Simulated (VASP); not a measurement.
# ZnAg, energy along a vibration (SMASS = -2): which settings are enough?

ZnAg, Pm-3m (no. 221), atoms displaced along the mode, 2 atoms in the cell. PBEsol, energy along a line of displacements; PAW potentials Ag, Zn (PBE set). VASP 6.6.1.

Wanted: harmonic frequency within 1 %.

Space group without the displacement: Pm-3m (no. 221); Mode: optical mode at Gamma along [111].

POSCAR of the starting run:
```
ZnAg
1.0
    3.1560000000      0.0000000000      0.0000000000
    0.0000000000      3.1560000000      0.0000000000
    0.0000000000      0.0000000000      3.1560000000
Ag Zn
1 1
Direct
   -0.0055229174     -0.0055229174     -0.0055229174
    0.5091120704      0.5091120704      0.5091120704

    0.0043575819   0.0043575819   0.0043575819
   -0.0071894235  -0.0071894235  -0.0071894235
```

The series start from k mesh: 6 × 6 × 6; Cutoff (eV): 360; Step along the mode (Å): 0.02; Precision and projection: Accurate, reciprocal space. Each series keeps the choices made before it, and each single choice may use up half of a tolerance.

## k mesh

| k mesh | Harmonic frequency (THz) | Time (s) |
|---|---|---|
| 3 × 3 × 3 | 4.61 | 30 |
| 4 × 4 × 4 | 4.135 | 43 |
| 5 × 5 × 5 | 4.459 | 59 |
| 6 × 6 × 6 | 4.34 | 96 |
| 8 × 8 × 8 | 4.471 | 160 |
| 10 × 10 × 10 | 4.441 | 302 |
| 12 × 12 × 12 (reference) | 4.371 | 534 |

Chosen: 12 × 12 × 12; the next looser run is off by more than half of the tolerance, so convergence isn't shown beyond this value.

## Cutoff (eV)

| Cutoff (eV) | Harmonic frequency (THz) | Time (s) |
|---|---|---|
| 200 | 3.995 | 152 |
| 240 | 4.114 | 190 |
| 280 | 4.291 | 477 |
| 320 | 4.298 | 424 |
| 360 | 4.371 | 534 |
| 420 (reference) | 4.372 | 554 |

Chosen: 360, the loosest value from which every tighter one stays within half of the tolerance.

## Precision and projection

| Precision and projection | Harmonic frequency (THz) | Time (s) |
|---|---|---|
| Accurate, reciprocal space | 4.356 | 500 |
| Normal, reciprocal space | 4.358 | 255 |
| Normal, Auto | 4.392 | 387 |

Chosen: Normal, reciprocal space, the fastest of those that stay within half of the tolerance.

Also changed on the way: Step along the mode (Å): 0.08.

## All choices together

| Input | Harmonic frequency (THz) | Time (s) |
|---|---|---|
| defaults on a coarse mesh (naive) | 4.574 | 4.5 |
| chosen settings | 4.358 | 255 |
| reference settings throughout | 4.383 | 555 |

The chosen settings stay within the tolerance of the reference run, but the reference itself isn't shown to be converged in: k mesh.

## The input

INCAR:
```
ALGO = Normal ; EDIFF = 1E-7
ENCUT = 360 ; GGA = PS
IBRION = 0 ; ISMEAR = 1
ISYM = 0 ; IWAVPR = 11
KPAR = 2 ; LASPH = T
LCHARG = F ; LREAL = F
LWAVE = F ; NELMIN = 4
NSW = 9 ; POTIM = 1
PREC = Normal ; SIGMA = 0.15
SMASS = -2
```

KPOINTS:
```
Automatic mesh
0
Gamma
  12 12 12
  0 0 0
```

POSCAR:
```
ZnAg
1.0
    3.1560000000      0.0000000000      0.0000000000
    0.0000000000      3.1560000000      0.0000000000
    0.0000000000      0.0000000000      3.1560000000
Ag Zn
1 1
Direct
   -0.0220916697     -0.0220916697     -0.0220916697
    0.5364482815      0.5364482815      0.5364482815

    0.0174303274   0.0174303274   0.0174303274
   -0.0287576941  -0.0287576941  -0.0287576941
```

Commands:
```
cat potpaw_PBE.64/Ag/POTCAR potpaw_PBE.64/Zn/POTCAR > POTCAR
mpirun -np 2 vasp_std > vasp.out
```

The chosen input took VASP 6.6.1 255 s on 2 cores (Intel Xeon Platinum 8375C @ 2.90GHz (Ice Lake)), a shared host.

## An input that fails: POTIM multiplies the typed steps tenfold

It runs to its end, but against the unchanged starting input it is off by 3331 % in the harmonic frequency.

Changes against the starting input:
```
- POTIM = 1
+ POTIM = 10
```
